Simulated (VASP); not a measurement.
# ScIr2 (Fd-3m) in VASP: notebook

Runs on ScIr2. Level: PBEsol. Tasks: relaxation of cell and atoms.

Program: VASP 6.6.1. These are calculated values, not measurements. Logs are shortened: lines on timing, memory, paths and dates and some standing lists are left out, and cuts for length are marked.

## 1. The cell of the first run

Symmetry: Fd-3m, No. 227, cubic system. The conventional cell has a = 7.348 Å, b = 7.348 Å, c = 7.348 Å, α = 90.00°, β = 90.00°, γ = 90.00°. Within 4.0 Å of Sc (site symmetry -43m) lie 12 Ir at 3.05 Å and 4 Sc at 3.18 Å. Ir (site symmetry -3m) has 6 Ir at 2.60 Å and 6 Sc at 3.05 Å within 3.4 Å.

## 2. Relaxation of cell and atoms, PBEsol

INCAR

```
  PREC = Accurate
  ENCUT = 600
  EDIFF = 1E-6
  ISMEAR = 1
  SIGMA = 0.15
  LREAL = F
  LASPH = T
  NELM = 80
  ALGO = Normal
  ISIF = 3
  LWAVE = F
  LCHARG = F
  GGA = PS
  IBRION = 2
  NSW = 60
  EDIFFG = -0.01
```

KPOINTS

```
regular mesh
0
Gamma
  6 6 6
```

POSCAR

```
ScIr2
1.0
    0.0000000000      3.6740000000      3.6740000000
    3.6740000000      0.0000000000      3.6740000000
    3.6740000000      3.6740000000      0.0000000000
Sc Ir
2 4
Direct
    0.0000000000      0.0000000000      0.0000000000
    0.2500000000      0.2500000000      0.2500000000
    0.6250000000      0.6250000000      0.6250000000
    0.1250000000      0.6250000000      0.6250000000
    0.6250000000      0.6250000000      0.1250000000
    0.6250000000      0.1250000000      0.6250000000
```

Potentials or basis: VASP PAW PBE potentials, release 64 (Sc_sv, Ir).

Run with:

```
$ cat potpaw_PBE.64/Sc_sv/POTCAR potpaw_PBE.64/Ir/POTCAR > POTCAR
$ mpirun -np 1 vasp_std > vasp.out
```

OUTCAR:

```text
PREC = Accurate
   ENCUT = 600
   EDIFF = 1E-6
   ISMEAR = 1
   LREAL = F
   LASPH = T
   NELM = 80
   ISIF = 3
   GGA = PS
   IBRION = 2
   NSW = 60
   EDIFFG = -0.01

 ion  position               nearest neighbor table
   1  0.000  0.000  0.000-   3 3.05   5 3.05   6 3.05   3 3.05   4 3.05   5 3.05   3 3.05   4 3.05
                             6 3.05   4 3.05   5 3.05   6 3.05   2 3.18   2 3.18   2 3.18   2 3.18
   2  0.250  0.250  0.250-   4 3.05   5 3.05   6 3.05   3 3.05   4 3.05   6 3.05   3 3.05   4 3.05
                             5 3.05   3 3.05   5 3.05   6 3.05   1 3.18   1 3.18   1 3.18   1 3.18
   3  0.625  0.625  0.625-   4 2.60   5 2.60   6 2.60   5 2.60   6 2.60   4 2.60   1 3.05   2 3.05
                             1 3.05   2 3.05   1 3.05   2 3.05
   4  0.125  0.625  0.625-   3 2.60   5 2.60   6 2.60   3 2.60   5 2.60   6 2.60   2 3.05   1 3.05
                             1 3.05   2 3.05   2 3.05   1 3.05
   5  0.625  0.625  0.125-   3 2.60   3 2.60   4 2.60   6 2.60   6 2.60   4 2.60   1 3.05   2 3.05
                             1 3.05   2 3.05   1 3.05   2 3.05
   6  0.625  0.125  0.625-   3 2.60   5 2.60   3 2.60   4 2.60   5 2.60   4 2.60   2 3.05   1 3.05
                             2 3.05   2 3.05   1 3.05   1 3.05

  LATTYP: Found a face centered cubic cell.
 ALAT       =     7.3480000000

  Lattice vectors:

 A1 = (   0.0000000000,   3.6740000000,   3.6740000000)
 A2 = (   3.6740000000,   0.0000000000,   3.6740000000)
 A3 = (   3.6740000000,   3.6740000000,   0.0000000000)

Analysis of symmetry for initial positions (statically):
=====================================================================
 Subroutine PRICEL returns:
 Original cell was already a primitive cell.

 Routine SETGRP: Setting up the symmetry group for a
 face centered cubic supercell.

 Subroutine GETGRP returns: Found 48 space group operations
 (whereof 24 operations were pure point group operations)
 out of a pool of 48 trial point group operations.

The static configuration has the point symmetry T_d .
 The point group associated with its full space group is O_h .

Analysis of symmetry for dynamics (positions and initial velocities):
=====================================================================
 Subroutine PRICEL returns:
 Original cell was already a primitive cell.

 Routine SETGRP: Setting up the symmetry group for a
 face centered cubic supercell.

 Subroutine GETGRP returns: Found 48 space group operations
 (whereof 24 operations were pure point group operations)
 out of a pool of 48 trial point group operations.

The dynamic configuration has the point symmetry T_d .
 The point group associated with its full space group is O_h .

[... 89 lines left out ...]
   ISTART =      0    job   : 0-new  1-cont  2-samecut
   ICHARG =      2    charge: 1-file 2-atom 10-const
   ISPIN  =      1    spin polarized calculation?
   LNONCOLLINEAR =      F non collinear calculations
   LSORBIT =      F    spin-orbit coupling
   LASPH  =      T    aspherical Exc in radial PAW
   ENCUT  =  600.0 eV  44.10 Ry    6.64 a.u.  10.38 10.38 10.38*2*pi/ulx,y,z
   NELM   =     80;   NELMIN=  2; NELMDL= -5     # of ELM steps
   EDIFF  = 0.1E-05   stopping-criterion for ELM
   LREAL  =      F    real-space projection
   EDIFFG = -.1E-01   stopping-criterion for IOM
   NSW    =     60    number of steps for IOM
   IBRION =      2    ionic relax: 0-MD 1-quasi-New 2-CG
   NFREE  =      1    steps in history (QN), initial steepest desc. (CG)
   ISIF   =      3    stress and relaxation
   ISYM   =      2    0-nonsym 1-usesym 2-fastsym
   POTIM  = 0.5000    time-step for ionic-motion
   TEBEG  =    0.0;   TEEND  =   0.0 temperature during run
   PSTRESS=    0.0 pullay stress
   NELECT =      58.0000    total number of electrons
   NUPDOWN=      -1.0000    fix difference up-down
   EMIN   =  10.00;   EMAX   =-10.00  energy-range for DOS
   EFERMI =   0.00;   METHOD = LEGACY
   ISMEAR =     1;   SIGMA  =   0.15  broadening in eV -4-tet -1-fermi 0-gaus
   EFERMI_NEDOS =   21; number of points for ismear=-14 and -15
   IALGO  =     38    algorithm
   IMIX   =      4    mixing-type and parameters
     AMIX     =   0.40;   BMIX     =  1.00
     AMIX_MAG =   1.60;   BMIX_MAG =  1.00
  volume/ion in A,a.u.               =      16.53       111.56
  Fermi-wavevector in a.u.,A,eV,Ry     =   1.368994  2.587024 25.499301  1.874146
  Thomas-Fermi vector in A             =   2.494909
   LORBIT       =      0    0 simple, 1 ext, 2 COOP (PROOUT), +10 PAW based schemes
   GGA     = PS    functional components
   LHFCALC =     F    Hartree Fock is set to
   AEXX    =    0.0000 exact exchange contribution
   IVDW    =     0    specifies the selected vdW correction
   LEPSILON=     F    determine dielectric tensor
   LRPA    =     F    only Hartree local field effects (RPA)
 conjugate gradient relaxation of ions
 non-spin polarized calculation
 Methfessel and Paxton  Order N= 1 SIGMA  =   0.15
  energy-cutoff  :      600.00
  volume of cell :       99.19
 maximum number of plane-waves:      3325
 NGX is ok and might be reduce to    42
   NGX = 21   NGY = 21   NGZ = 21

--------------------------------------- Ionic step        1  -------------------------------------------

 number of electron      57.9999999 magnetization

 Free energy of the ion-electron system (eV)
  ---------------------------------------------------
  ext. energy  EPLUGINS =         0.00000000
  ---------------------------------------------------
  free energy    TOTEN  =       -56.85014693 eV

  energy without entropy =      -56.84543263  energy(sigma->0) =      -56.84857549

------------------------ aborting loop because EDIFF is reached ----------------------------------------

  FORCE on cell =-STRESS in cart. coord.  units (eV):
  Direction    XX          YY          ZZ          XY          YZ          ZX
  --------------------------------------------------------------------------------------
  -------------------------------------------------------------------------------------
  Total       -1.0233067     -1.0233067     -1.0233067      0.0000000      0.0000000      0.0000000
  in kB      -16.5298511    -16.5298511    -16.5298511      0.0000000      0.0000000      0.0000000
  external PRESSURE =     -16.5298511 kB  Pullay stress =       0.0000000 kB
[... 67 lines left out ...]
--------------------------------------- Ionic step        3  -------------------------------------------

 number of electron      57.9999999 magnetization

 Free energy of the ion-electron system (eV)
  ---------------------------------------------------
  ext. energy  EPLUGINS =         0.00000000
  ---------------------------------------------------
  free energy    TOTEN  =       -56.85384275 eV

  energy without entropy =      -56.84916314  energy(sigma->0) =      -56.85228288

 E-fermi :   7.6049     XC(G=0): -12.6515

 val. band max:        7.5767624862   @ k =   0.1667   0.1667   0.0000
 cond. band min:       7.6073397146   @ k =  -0.1667   0.1667   0.0000
 fundamental gap:      0.0305772285
 Fermi energy:         7.6049389685

 k-point     1 :       0.0000    0.0000    0.0000
  band No.  band energies     occupation
      1     -41.8346      2.00000
      2     -41.7771      2.00000
      3     -20.6068      2.00000
      4     -20.6068      2.00000
      5     -20.6068      2.00000
      6     -20.4573      2.00000
[... 614 lines left out ...]
  FREE ENERGIE OF THE ION-ELECTRON SYSTEM (eV)
  ---------------------------------------------------
  free  energy   TOTEN  =       -56.8538427478 eV

  energy  without entropy=      -56.8491631385  energy(sigma->0) =      -56.85228288

 reached required accuracy - stopping structural energy minimisation
```

OSZICAR:

```text
N       E                     dE             d eps       ncg     rms          rms(c)
DAV:   1     0.801231131628E+03    0.80123E+03   -0.27939E+04  1096   0.202E+03
DAV:   2     0.435160188883E+02   -0.75772E+03   -0.74940E+03  1120   0.627E+02
DAV:   3    -0.522219265673E+02   -0.95738E+02   -0.93285E+02  1772   0.216E+02
[... 26 lines left out ...]
DAV:   3    -0.568641831198E+02    0.25911E-01   -0.20150E-01  1680   0.408E+00    0.684E-01
DAV:   4    -0.568538060960E+02    0.10377E-01   -0.53372E-02  1466   0.169E+00    0.258E-01
DAV:   5    -0.568538635168E+02   -0.57421E-04   -0.43185E-03  1482   0.645E-01    0.136E-01
DAV:   6    -0.568538390031E+02    0.24514E-04   -0.46469E-04  1794   0.176E-01    0.314E-02
DAV:   7    -0.568538426855E+02   -0.36824E-05   -0.23894E-05  1700   0.413E-02    0.116E-02
DAV:   8    -0.568538427478E+02   -0.62229E-07   -0.17738E-06   922   0.135E-02
   3 F= -.56853843E+02 E0= -.56852283E+02  d E =-.369582E-02
```

CONTCAR:

```text
ScIr2
   1.00000000000000
    -0.0000000000000000    3.6653440859742341    3.6653440859742341
     3.6653440859742341    0.0000000000000000    3.6653440859742341
     3.6653440859742341    3.6653440859742341    0.0000000000000000
  Sc              Ir
     2     4
Direct
     0.0000000000000000    0.0000000000000000    0.0000000000000000
     0.2500000000000000    0.2500000000000000    0.2500000000000000
     0.6250000000000000    0.6250000000000000    0.6250000000000000
     0.1250000000000000    0.6250000000000000    0.6250000000000000
     0.6250000000000000    0.6250000000000000    0.1250000000000000
     0.6250000000000000    0.1250000000000000    0.6250000000000000

  0.00000000E+00  0.00000000E+00  0.00000000E+00
  0.00000000E+00  0.00000000E+00  0.00000000E+00
  0.00000000E+00  0.00000000E+00  0.00000000E+00
  0.00000000E+00  0.00000000E+00  0.00000000E+00
  0.00000000E+00  0.00000000E+00  0.00000000E+00
  0.00000000E+00  0.00000000E+00  0.00000000E+00
```

It took 5.1 min on 1 thread of Oxide Virtual Turin-like, shared host; peak memory 0.26 GiB.

What came out:

```
Free energy                           : -56.8538 eV
Relaxed volume                        : 16.41 Å³/atom
Relaxed cell                          : a = 5.184 Å, b = 5.184 Å, c = 5.184 Å, α = 60.00°, β = 60.00°, γ = 60.00°
Space group after relaxing (to 0.1 Å) : Fd-3m (No. 227)
Energy gained by relaxing             : 0.6 meV/atom
Ionic steps                           : 3
Pressure after relaxing               : 0.0 GPa
Band gap on the k mesh                : zero (bands 29 and 30 overlap by 0.60 eV)
```

Step by step:
```tsv
step	energy change (eV)	largest force (eV/Å)	pressure (GPa)	volume (Å³)
1	0.0000	0.0000	-1.65	99.19
2	0.0196	0.0000	4.41	96.76
3	-0.0037	0.0000	-0.02	98.49
```

Final structure:
```
Sc Ir
1.0
     0.00000    3.66534    3.66534
     3.66534    0.00000    3.66534
     3.66534    3.66534    0.00000
Sc Ir
2 4
Direct
  0.00000 0.00000 0.00000
  0.25000 0.25000 0.25000
  0.62500 0.62500 0.62500
  0.12500 0.62500 0.62500
  0.62500 0.62500 0.12500
  0.62500 0.12500 0.62500
```

Levels at points of the mesh, in eV from the Fermi level:
```tsv
k point	band 25	band 26	band 27	band 28	band 29	band 30	band 31	band 32	band 33	band 34
(0.00, 0.00, 0.00)	-0.59	-0.59	-0.56	-0.56	-0.30	-0.30	-0.30	1.26	2.06	2.06
(0.50, 0.00, 0.00)	-0.82	-0.82	-0.72	-0.27	-0.27	0.87	0.87	1.03	1.03	1.06
(0.50, 0.50, 0.00)	-2.66	-2.66	-0.67	-0.67	-0.53	-0.53	0.45	0.45	1.90	1.90
```

Caveat: the PAW data sets were made with another functional, which shifts forces and pressure a little; spin-orbit coupling is left out, which moves the levels of the heavy elements.

## 3. Relaxation of cell and atoms, PBEsol, target pressure 2 GPa, at which the enthalpy is minimised

INCAR

```
SYSTEM = ScIr2
PREC = Accurate ; ENCUT = 600
EDIFF = 1E-6 ; ISMEAR = 1
SIGMA = 0.15 ; LREAL = .FALSE.
LASPH = .TRUE. ; NELM = 100
ALGO = Normal ; ISIF = 3
LWAVE = .FALSE. ; LCHARG = .FALSE.
GGA = PS ; IBRION = 2
NSW = 60 ; EDIFFG = -0.01
PSTRESS = 20.0
```

KPOINTS

```
Automatic mesh
0
G
  6 6 6
  0 0 0
```

POSCAR is that of step 2.

Potentials or basis: VASP PAW PBE potentials, release 64 (Sc_sv, Ir).

Run with:

```
$ cat potpaw_PBE.64/Sc_sv/POTCAR potpaw_PBE.64/Ir/POTCAR > POTCAR
$ mpirun -np 1 vasp_std > vasp.out
```

Wall time 8 min (1 thread of Oxide Virtual Turin-like, shared host); peak memory 0.26 GiB.

It converged, with:

| Quantity | Value |
| --- | --- |
| Free energy | -56.8491 eV |
| Relaxed volume | 16.28 Å³/atom |
| Relaxed cell | a = 5.170 Å, b = 5.170 Å, c = 5.170 Å, α = 60.00°, β = 60.00°, γ = 60.00° |
| Space group after relaxing (to 0.1 Å) | Fd-3m (No. 227) |
| Energy change on relaxing (the run minimises the enthalpy) | +0.2 meV/atom |
| Ionic steps | 3 |
| Pressure after relaxing | 1.9 GPa |
| Band gap on the k mesh | zero (bands 29 and 30 overlap by 0.60 eV) |

Step by step:
```tsv
step	energy change (eV)	largest force (eV/Å)	pressure (GPa)	volume (Å³)
1	0.0000	0.0000	-1.65	99.19
2	0.1724	0.0000	12.80	93.87
3	0.0010	0.0000	1.95	97.70
```

Final structure:
```
CELL_PARAMETERS angstrom
0.00000 3.65558 3.65558
3.65558 0.00000 3.65558
3.65558 3.65558 0.00000
ATOMIC_POSITIONS crystal
Sc 0.00000 0.00000 0.00000
Sc 0.25000 0.25000 0.25000
Ir 0.62500 0.62500 0.62500
Ir 0.12500 0.62500 0.62500
Ir 0.62500 0.62500 0.12500
Ir 0.62500 0.12500 0.62500
```

Levels at points of the mesh, in eV from the Fermi level:
```
           k point  band 27  band 28  band 29  band 30  band 31  band 32
(0.00, 0.00, 0.00)    -0.57    -0.57    -0.31    -0.31    -0.31     1.28
(0.50, 0.00, 0.00)    -0.73    -0.27    -0.27     0.87     0.87     1.04
(0.50, 0.50, 0.00)    -0.68    -0.68    -0.54    -0.54     0.46     0.46
```

Caveat: the cell is relaxed towards a set pressure, so the run minimises the enthalpy, not the energy; the PAW data sets were made with another functional, which shifts forces and pressure a little; spin-orbit coupling is left out, which moves the levels of the heavy elements.

## 4. Relaxation of cell and atoms, PBEsol, target pressure 4 GPa, at which the enthalpy is minimised

INCAR

```
SYSTEM = ScIr2
  PREC = Accurate
  ENCUT = 600
  EDIFF = 1E-7
  ISMEAR = 1
  SIGMA = 0.15
  LREAL = .FALSE.
  LASPH = .TRUE.
  NELM = 100
  ALGO = Normal
  ISIF = 3
  LWAVE = .FALSE.
  LCHARG = .FALSE.
  GGA = PS
  IBRION = 2
  NSW = 60
  EDIFFG = -0.01
  PSTRESS = 40.0
```

KPOINTS

```
regular mesh
0
G
  6 6 6
  0 0 0
```

POSCAR is that of step 3.

Run with:

```
$ cat potpaw_PBE.64/Sc_sv/POTCAR potpaw_PBE.64/Ir/POTCAR > POTCAR
$ mpirun -np 1 vasp_std > vasp.out
```

Wall time 10 min (1 thread of Oxide Virtual Turin-like, shared host); peak memory 0.27 GiB.

Results (log left out):

| Quantity | Value |
| --- | --- |
| Free energy | -56.8346 eV |
| Relaxed volume | 16.15 Å³/atom |
| Relaxed cell | a = 5.156 Å, b = 5.156 Å, c = 5.156 Å, α = 60.00°, β = 60.00°, γ = 60.00° |
| Space group after relaxing (to 0.1 Å) | Fd-3m (No. 227) |
| Energy change on relaxing (the run minimises the enthalpy) | +2.6 meV/atom |
| Ionic steps | 4 |
| Pressure after relaxing | 4.0 GPa |
| Band gap on the k mesh | zero (bands 29 and 30 overlap by 0.61 eV) |

The path:
| step | energy change (eV) | largest force (eV/Å) | pressure (GPa) | volume (Å³) |
| --- | --- | --- | --- | --- |
| 1 | 0.0000 | 0.0000 | -1.67 | 99.19 |
| 2 | 0.4850 | 0.0000 | 22.59 | 91.02 |
| 3 | 0.0143 | 0.0000 | 3.86 | 96.96 |
| 4 | 0.0155 | 0.0000 | 3.99 | 96.91 |

Final structure:
```
Sc Ir
1.0
     0.00000    3.64573    3.64573
     3.64573    0.00000    3.64573
     3.64573    3.64573    0.00000
Sc Ir
2 4
Direct
  0.00000 0.00000 0.00000
  0.25000 0.25000 0.25000
  0.62500 0.62500 0.62500
  0.12500 0.62500 0.62500
  0.62500 0.62500 0.12500
  0.62500 0.12500 0.62500
```

Levels at points of the mesh, in eV from the Fermi level:
```csv
k point,band 27,band 28,band 29,band 30,band 31,band 32
"(0.00, 0.00, 0.00)",-0.58,-0.58,-0.32,-0.32,-0.32,1.30
"(0.50, 0.00, 0.00)",-0.74,-0.27,-0.27,0.87,0.87,1.04
"(0.50, 0.50, 0.00)",-0.69,-0.69,-0.54,-0.54,0.46,0.46
```

Caveat: the cell is relaxed towards a set pressure, so the run minimises the enthalpy, not the energy; the PAW data sets were made with another functional, which shifts forces and pressure a little; spin-orbit coupling is left out, which moves the levels of the heavy elements.

## 5. Relaxation of cell and atoms, PBEsol, target pressure 6 GPa, at which the enthalpy is minimised

INCAR

```
SYSTEM = ScIr2
PREC = Accurate ; ENCUT = 600
EDIFF = 1E-6 ; ISMEAR = 1
SIGMA = 0.15 ; LREAL = .FALSE.
LASPH = .TRUE. ; NELM = 80
ALGO = Normal ; ISIF = 3
LWAVE = .FALSE. ; LCHARG = .FALSE.
GGA = PS ; IBRION = 2
NSW = 60 ; EDIFFG = -0.01
PSTRESS = 60.0
```

KPOINTS

```
Automatic mesh
0
G
  6 6 6
  0 0 0
```

POSCAR is that of step 4.

Run with:

```
$ cat potpaw_PBE.64/Sc_sv/POTCAR potpaw_PBE.64/Ir/POTCAR > POTCAR
$ mpirun -np 1 vasp_std > vasp.out
```

Run time: 7.7 min. Hardware: 1 thread of Oxide Virtual Turin-like, shared host; peak memory 0.27 GiB.

Results (log left out):

```yaml
Free_energy: -56.8119 eV
Relaxed_volume: 16.03 Å³/atom
Relaxed_cell: a = 5.143 Å, b = 5.143 Å, c = 5.143 Å, α = 60.00°, β = 60.00°, γ = 60.00°
Space_group_after_relaxing_to_0.1_Å: Fd-3m (No. 227)
Energy_change_on_relaxing_the_run_minimises_the_enthalpy: +6.4 meV/atom
Ionic_steps: 4
Pressure_after_relaxing: 6.0 GPa
Band_gap_on_the_k_mesh: zero (bands 29 and 30 overlap by 0.62 eV)
```

The path:
```csv
step,energy change (eV),largest force (eV/Å),pressure (GPa),volume (Å³)
1,0.0000,0.0000,-1.65,99.19
2,0.9638,0.0000,33.64,88.28
3,0.0349,0.0000,5.72,96.27
4,0.0382,0.0000,5.96,96.18
```

Final structure:
```xyz
6
Lattice="0.0000 3.6365 3.6365 3.6365 0.0000 3.6365 3.6365 3.6365 0.0000" Properties=species:S:1:pos:R:3 pbc="T T T"
Sc    3.6365    3.6365    0.0000
Sc    1.8183    1.8183    1.8183
Ir    4.5457    4.5457    4.5457
Ir    4.5457    2.7274    2.7274
Ir    2.7274    2.7274    4.5457
Ir    2.7274    4.5457    2.7274
```

Levels at points of the mesh, in eV from the Fermi level:
| k point | band 25 | band 26 | band 27 | band 28 | band 29 | band 30 | band 31 | band 32 | band 33 | band 34 |
| --- | --- | --- | --- | --- | --- | --- | --- | --- | --- | --- |
| (0.00, 0.00, 0.00) | -0.61 | -0.61 | -0.60 | -0.60 | -0.32 | -0.32 | -0.32 | 1.32 | 2.12 | 2.12 |
| (0.50, 0.00, 0.00) | -0.85 | -0.85 | -0.75 | -0.27 | -0.27 | 0.87 | 0.87 | 1.05 | 1.05 | 1.08 |
| (0.50, 0.50, 0.00) | -2.76 | -2.76 | -0.69 | -0.69 | -0.55 | -0.55 | 0.46 | 0.46 | 1.95 | 1.95 |

Caveat: the cell is relaxed towards a set pressure, so the run minimises the enthalpy, not the energy; the PAW data sets were made with another functional, which shifts forces and pressure a little; spin-orbit coupling is left out, which moves the levels of the heavy elements.

## 6. The runs side by side

```tsv
cell	gap on the mesh (eV)	pressure (GPa)
relaxed	none	0.0
relaxed to 2 GPa	none	1.9
relaxed to 4 GPa	none	4.0
relaxed to 6 GPa	none	6.0
```

Alike in all rows: task relaxation of cell and atoms; level PBEsol; potentials or basis VASP PAW PBE potentials, release 64 (Sc_sv, Ir); no spin polarisation; k mesh 6 × 6 × 6; cutoff (eV) 600; smearing methfessel-paxton 0.15 eV.

Caveats: the PAW data sets were made with another functional, which shifts forces and pressure a little; spin-orbit coupling is left out, which moves the levels of the heavy elements; the cell is relaxed towards a set pressure, so the run minimises the enthalpy, not the energy (at least some runs).

Total energies depend on the potentials used, so only differences within one code and one set of settings carry meaning.

The gap in the log of VASP goes by the Fermi energy; the results here count the filled bands.